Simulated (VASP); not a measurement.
# Ta2O5 (C2) in VASP: single point with r2SCAN

Aim: the single point of Ta2O5 with r2SCAN.

All numbers are computed with VASP 6.6.1; they aren't measurements. Logs are shortened: lines on timing, memory, paths and dates and some standing lists are left out, and cuts for length are marked.

**1. The cell of the first run**

The structure is monoclinic, space group C2 (No. 5). The conventional cell has a = 6.028 Å, b = 5.129 Å, c = 5.768 Å, α = 90.00°, β = 118.22°, γ = 90.00°. Ta (site symmetry 1) has 7 O at 1.88 to 2.39 Å within 2.5 Å. Within 2.6 Å of O (site symmetry 1) lie 3 Ta at 1.91 to 2.38 Å and 5 O at 2.28 to 2.58 Å. Within 2.7 Å of O (site symmetry 1) lie 2 Ta at 1.88 to 1.98 Å and 6 O at 2.43 to 2.67 Å. O (site symmetry 2) has 4 Ta at 2.13 to 2.39 Å and 6 O at 2.29 to 2.66 Å within 2.8 Å.

**2. Single point, r2SCAN (atoms displaced along a vibrational mode)**

The input, POSCAR:

```
Ta2O5
1.0
    3.0140615553     -2.5646497160      0.0080547645
    3.0140615553      2.5646497160      0.0080547645
   -2.7406136253      0.0000000000      5.0749196123
Ta O
2 5
Direct
    0.2261606649      0.1482347712      0.2869467764
    0.8517652288      0.7738393351      0.7130532236
    0.6299076632      0.2087274799      0.6431857084
    0.2185228799      0.1407918747      0.9577302586
    0.2868750784      0.7131249216      0.5000000000
    0.8592081253      0.7814771201      0.0422697414
    0.7912725201      0.3700923368      0.3568142916
```

The input, INCAR.step1:

```
PREC = Accurate
ENCUT = 770
ISMEAR = 0
SIGMA = 0.05
LREAL = F
LASPH = T
NELM = 120
NBANDS = 37
GGA = PE
ALGO = Normal
EDIFF = 1E-5
LWAVE = T
LCHARG = F
GGA_COMPAT = F
```

The input, INCAR.step2:

```
PREC = Accurate
ENCUT = 770
EDIFF = 1E-6
ISMEAR = 0
SIGMA = 0.05
LREAL = F
LASPH = T
NELM = 120
ALGO = Normal
ISIF = 2
LWAVE = F
LCHARG = F
METAGGA = R2SCAN
LMIXTAU = T
NBANDS = 37
ISTART = 1
GGA_COMPAT = F
```

The input, KPOINTS:

```
Automatic mesh
0
Gamma
  6 6 6
```

Potentials or basis: VASP PAW PBE potentials, release 64 (Ta_sv_GW, O).

Command:

```
$ cat potpaw_PBE.64/Ta_sv_GW/POTCAR potpaw_PBE.64/O/POTCAR > POTCAR
$ cp INCAR.step1 INCAR
$ mpirun -np 1 vasp_std > vasp.out
$ cp INCAR.step2 INCAR
$ mpirun -np 1 vasp_std > vasp.out
```

OUTCAR:

```text
PREC = Accurate
   ENCUT = 770
   EDIFF = 1E-6
   ISMEAR = 0
   LREAL = F
   LASPH = T
   NELM = 120
   ISIF = 2
   METAGGA = R2SCAN
   ISTART = 1

 ion  position               nearest neighbor table
   1  0.226  0.148  0.287-   4 1.88   7 1.91   6 1.98   3 2.06   5 2.13   7 2.38   5 2.39   2 3.00

   2  0.852  0.774  0.713-   6 1.88   3 1.91   4 1.98   7 2.06   5 2.13   3 2.38   5 2.39   1 3.00

   3  0.630  0.209  0.643-   2 1.91   1 2.06   2 2.38
   4  0.219  0.141  0.958-   1 1.88   2 1.98
   5  0.287  0.713  0.500-   2 2.13   1 2.13   2 2.39   1 2.39
   6  0.859  0.781  0.042-   2 1.88   1 1.98
   7  0.791  0.370  0.357-   1 1.91   2 2.06   1 2.38

  LATTYP: Found a base centered monoclinic cell.
 ALAT       =     6.0281446361
 B/A-ratio  =     0.8508918982
 C/A-ratio  =     0.9567867228
 COS(beta)  =    -0.4728168814

  Lattice vectors:

 A1 = (   3.0140615553,  -2.5646497160,   0.0080547645)
 A2 = (   3.0140615553,   2.5646497160,   0.0080547645)
 A3 = (  -2.7406136253,   0.0000000000,   5.0749196123)

Analysis of symmetry for initial positions (statically):
=====================================================================
 Subroutine PRICEL returns:
 Original cell was already a primitive cell.

 Routine SETGRP: Setting up the symmetry group for a
 base centered monoclinic supercell.

 Subroutine GETGRP returns: Found  2 space group operations
 (whereof  2 operations were pure point group operations)
 out of a pool of  4 trial point group operations.

The static configuration has the point symmetry C_2 .

Analysis of symmetry for dynamics (positions and initial velocities):
=====================================================================
 Subroutine PRICEL returns:
 Original cell was already a primitive cell.

 Routine SETGRP: Setting up the symmetry group for a
 base centered monoclinic supercell.

 Subroutine GETGRP returns: Found  2 space group operations
 (whereof  2 operations were pure point group operations)
 out of a pool of  4 trial point group operations.

The dynamic configuration has the point symmetry C_2 .

 Subroutine INISYM returns: Found  2 space group operations
 (whereof  2 operations are pure point group operations),
 and found     1 'primitive' translations

----------------------------------------------------------------------------------------

                                     Primitive cell

  volume of cell :      78.5716

  direct lattice vectors                    reciprocal lattice vectors
     3.014061555 -2.564649716  0.008054765     0.165650051 -0.194958398  0.089456154
     3.014061555  2.564649716  0.008054765     0.165650051  0.194958398  0.089456154
    -2.740613625  0.000000000  5.074919612    -0.000525830  0.000000000  0.196763492

  length of vectors
     3.957532072  3.957532072  5.767648751     0.271018671  0.271018671  0.196764194

  position of ions in fractional coordinates (direct lattice)
     0.226160665  0.148234771  0.286946776
     0.851765229  0.773839335  0.713053224
     0.629907663  0.208727480  0.643185708
     0.218522880  0.140791875  0.957730259
     0.286875078  0.713124922  0.500000000
     0.859208125  0.781477120  0.042269741
     0.791272520  0.370092337  0.356814292

  ion indices of the primitive-cell ions
   primitive index   ion index
                 1           1
                 2           2
                 3           3
                 4           4
                 5           5
                 6           6
                 7           7

----------------------------------------------------------------------------------------

 KPOINTS: Automatic mesh

Automatic generation of k-mesh.
 Grid dimensions read from file:
 generate k-points for:    6    6    6

 Generating k-lattice:

  Cartesian coordinates                     Fractional coordinates (reciprocal lattice)
     0.027608342 -0.032493066  0.014909359     0.166666667  0.000000000 -0.000000000
     0.027608342  0.032493066  0.014909359     0.000000000  0.166666667 -0.000000000
    -0.000087638  0.000000000  0.032793915     0.000000000  0.000000000  0.166666667

  Length of vectors
     0.045169778  0.045169778  0.032794032

  Shift w.r.t. Gamma in fractional coordinates (k-lattice)
     0.000000000  0.000000000  0.000000000

 Subroutine IBZKPT returns following result:
 ===========================================

 Found     68 irreducible k-points:

 Following reciprocal coordinates:
            Coordinates               Weight
  0.000000  0.000000  0.000000      1.000000
  0.166667  0.000000  0.000000      4.000000
  0.333333  0.000000  0.000000      4.000000
  0.500000  0.000000  0.000000      2.000000
  0.166667  0.166667  0.000000      2.000000
  0.333333  0.166667  0.000000      4.000000
[... 16 lines left out ...]
 -0.333333  0.166667  0.166667      4.000000
 -0.166667  0.166667  0.166667      4.000000
 [... further k-points ...]
   k-points           NKPTS =     68   k-points in BZ     NKDIM =     68   number of bands    NBANDS=     37
   number of dos      NEDOS =    301   number of ions     NIONS =      7
   total plane-waves  NPLWV =  69984
   dimension x,y,z NGX =    36 NGY =   36 NGZ =   54
   dimension x,y,z NGXF=    72 NGYF=   72 NGZF=  108
   ions per type =               2   5
   NGX,Y,Z   is equivalent  to a cutoff of  15.12, 15.12, 15.56 a.u.
   NGXF,Y,Z  is equivalent  to a cutoff of  30.25, 30.25, 31.13 a.u.
 SYSTEM =  unknown system
   PREC   = accura    normal or accurate (medium, high low for compatibility)
   ISTART =      1    job   : 0-new  1-cont  2-samecut
   ICHARG =      0    charge: 1-file 2-atom 10-const
   ISPIN  =      1    spin polarized calculation?
   LNONCOLLINEAR =      F non collinear calculations
   LSORBIT =      F    spin-orbit coupling
   LASPH  =      T    aspherical Exc in radial PAW
   ENCUT  =  770.0 eV  56.59 Ry    7.52 a.u.   8.95  8.95 13.05*2*pi/ulx,y,z
   NELM   =    120;   NELMIN=  2; NELMDL=  0     # of ELM steps
   EDIFF  = 0.1E-05   stopping-criterion for ELM
   LREAL  =      F    real-space projection
   EDIFFG = 0.1E-04   stopping-criterion for IOM
   NSW    =      0    number of steps for IOM
   IBRION =     -1    ionic relax: 0-MD 1-quasi-New 2-CG
   NFREE  =      0    steps in history (QN), initial steepest desc. (CG)
   ISIF   =      2    stress and relaxation
   ISYM   =      2    0-nonsym 1-usesym 2-fastsym
   POTIM  = 0.5000    time-step for ionic-motion
   TEBEG  =    0.0;   TEEND  =   0.0 temperature during run
   PSTRESS=    0.0 pullay stress
   NELECT =      56.0000    total number of electrons
   NUPDOWN=      -1.0000    fix difference up-down
   EMIN   =  10.00;   EMAX   =-10.00  energy-range for DOS
   EFERMI =   0.00;   METHOD = LEGACY
   ISMEAR =     0;   SIGMA  =   0.05  broadening in eV -4-tet -1-fermi 0-gaus
   EFERMI_NEDOS =   21; number of points for ismear=-14 and -15
   IALGO  =     38    algorithm
   IMIX   =      4    mixing-type and parameters
     AMIX     =   0.40;   BMIX     =  1.00
     AMIX_MAG =   1.60;   BMIX_MAG =  1.00
  volume/ion in A,a.u.               =      11.22        75.75
  Fermi-wavevector in a.u.,A,eV,Ry     =   1.462342  2.763426 29.095299  2.138444
  Thomas-Fermi vector in A             =   2.578567
   LORBIT       =      0    0 simple, 1 ext, 2 COOP (PROOUT), +10 PAW based schemes
   METAGGA = R2SCAN    functional components
   LHFCALC =     F    Hartree Fock is set to
   AEXX    =    0.0000 exact exchange contribution
   IVDW    =     0    specifies the selected vdW correction
   LEPSILON=     F    determine dielectric tensor
   LRPA    =     F    only Hartree local field effects (RPA)
 non-spin polarized calculation
 Gauss-broadening in eV      SIGMA  =   0.05
  energy-cutoff  :      770.00
  volume of cell :       78.57
 maximum number of plane-waves:      3833
   NGX = 17   NGY = 17   NGZ = 27

 number of electron      55.9999999 magnetization

 Free energy of the ion-electron system (eV)
  ---------------------------------------------------
  ext. energy  EPLUGINS =         0.00000000
  ---------------------------------------------------
  free energy    TOTEN  =      -150.84940824 eV

  energy without entropy =     -150.84940824  energy(sigma->0) =     -150.84940824

 E-fermi :   5.4188     XC(G=0): -12.2771

 val. band max:        5.2088615778   @ k =   0.0000   0.0000   0.0000
 cond. band min:       8.0249051239   @ k =   0.5000   0.0000   0.0000
 fundamental gap:      2.8160435461
 Fermi energy:         5.4187825243

 k-point     1 :       0.0000    0.0000    0.0000
  band No.  band energies     occupation
      1     -64.8689      2.00000
      2     -64.8407      2.00000
      3     -30.9691      2.00000
      4     -30.7264      2.00000
      5     -30.5989      2.00000
      6     -30.5904      2.00000
[... 29 lines left out ...]
     36      12.0938      0.00000
     37      13.1724      0.00000

 k-point     2 :       0.1667    0.0000    0.0000
  band No.  band energies     occupation
      1     -64.8674      2.00000
      2     -64.8418      2.00000
      3     -30.9517      2.00000
      4     -30.7309      2.00000
      5     -30.6112      2.00000
      6     -30.5977      2.00000
[... 29 lines left out ...]
     36      12.1087      0.00000
     37      13.0328      0.00000

 k-point     3 :       0.3333    0.0000    0.0000
  band No.  band energies     occupation
      1     -64.8640      2.00000
      2     -64.8447      2.00000
      3     -30.9141      2.00000
      4     -30.7332      2.00000
      5     -30.6404      2.00000
      6     -30.6187      2.00000
[... 29 lines left out ...]
     36      12.4037      0.00000
     37      13.0082      0.00000
[... 761 lines left out ...]
 k-point    23 :      -0.3333    0.1667    0.1667
  band No.  band energies     occupation
      1     -64.8647      2.00000
      2     -64.8436      2.00000
      3     -30.9410      2.00000
      4     -30.7369      2.00000
      5     -30.6656      2.00000
      6     -30.5917      2.00000
[... 29 lines left out ...]
     36      12.3975      0.00000
     37      12.9334      0.00000

 k-point    24 :      -0.1667    0.1667    0.1667
  band No.  band energies     occupation
      1     -64.8655      2.00000
      2     -64.8434      2.00000
      3     -30.9369      2.00000
      4     -30.7302      2.00000
      5     -30.6384      2.00000
      6     -30.5979      2.00000
[... 29 lines left out ...]
     36      12.4343      0.00000
     37      13.0722      0.00000

 [... further k-points ...]
[... 5 lines left out ...]
  --------------------------------------------------------------------------------------
  -------------------------------------------------------------------------------------
  Total       -0.5936004      0.4986130      2.0774180      0.0000000      0.0000000      0.2476634
  in kB      -12.1042841     10.1673687     42.3612560      0.0000000      0.0000000      5.0501797
  external PRESSURE =      13.4747802 kB  Pullay stress =       0.0000000 kB

 VOLUME and BASIS-vectors are now :
 -----------------------------------------------------------------------------
  energy-cutoff  :      770.00
  volume of cell :       78.57
      direct lattice vectors                 reciprocal lattice vectors
     3.014061555 -2.564649716  0.008054765     0.165650051 -0.194958398  0.089456154
     3.014061555  2.564649716  0.008054765     0.165650051  0.194958398  0.089456154
    -2.740613625  0.000000000  5.074919612    -0.000525830  0.000000000  0.196763492

 POSITION                                       TOTAL-FORCE (eV/Angst)
 -----------------------------------------------------------------------------------
      0.34204     -0.19985      1.45925         0.156199      0.233488      1.700100
      2.94547     -0.19985      3.63178        -0.156199      0.233488     -1.700100
      0.76497     -1.08018      3.27087         0.109824      0.112131      0.048218
     -1.54177     -0.19935      4.86330        -0.083391     -0.465288      0.003812
      1.64375      1.09318      2.54551         0.000000      0.239339     -0.000000
      4.82928     -0.19935      0.22773         0.083391     -0.465288     -0.003812
      2.52254     -1.08018      1.82016        -0.109824      0.112131     -0.048218
 -----------------------------------------------------------------------------------
    total drift:                               -0.000000      0.001043      0.000000

  FREE ENERGIE OF THE ION-ELECTRON SYSTEM (eV)
  ---------------------------------------------------
  free  energy   TOTEN  =      -150.8494082360 eV

  energy  without entropy=     -150.8494082360  energy(sigma->0) =     -150.84940824
```

Run time: 12 min. Hardware: 1 thread of AMD EPYC 9R45 (Zen 5), shared host; peak memory 0.44 GiB.

Results:

```
Free energy            : -150.8494 eV
Pressure               : 1.3 GPa
Largest force          : 1.723 eV/Å
Band gap on the k mesh : 2.82 eV (least direct gap 3.26 eV)
```

Forces on the atoms (eV/Å):
```
Ta   0.156  0.233  1.700
Ta  -0.156  0.233 -1.700
O    0.110  0.112  0.048
O   -0.083 -0.465  0.004
O    0.000  0.239  0.000
O    0.083 -0.465 -0.004
O   -0.110  0.112 -0.048
```

Stress tensor (GPa, compression positive):
```
-1.21  0.00  0.51
 0.00  1.02  0.00
 0.51  0.00  4.24
```

Levels at points of the mesh, in eV from the valence-band top:
| k point | band 26 | band 27 | band 28 | band 29 | band 30 | band 31 |
| --- | --- | --- | --- | --- | --- | --- |
| (0.00, 0.00, 0.00) | -1.51 | -1.21 | 0.00 | 3.75 | 4.24 | 4.47 |
| (0.50, 0.00, 0.00) | -1.03 | -0.84 | -0.69 | 2.82 | 4.20 | 4.82 |
| (0.50, 0.50, 0.00) | -1.44 | -0.60 | -0.21 | 3.41 | 3.63 | 3.99 |
| (0.00, 0.00, 0.50) | -1.13 | -1.12 | -0.78 | 4.28 | 4.42 | 4.46 |
| (0.50, 0.00, 0.50) | -1.42 | -1.08 | -0.74 | 3.75 | 4.15 | 4.51 |
| (0.50, 0.50, 0.50) | -1.36 | -0.45 | -0.32 | 3.49 | 3.63 | 4.19 |

Caveat: the cell differs from its parent crystal (atoms displaced along a vibrational mode); the stress differs along the axes, from -1 to 4 GPa; the PAW data sets were made with another functional, which shifts forces and pressure a little; spin-orbit coupling is left out, which moves the levels of the heavy elements.
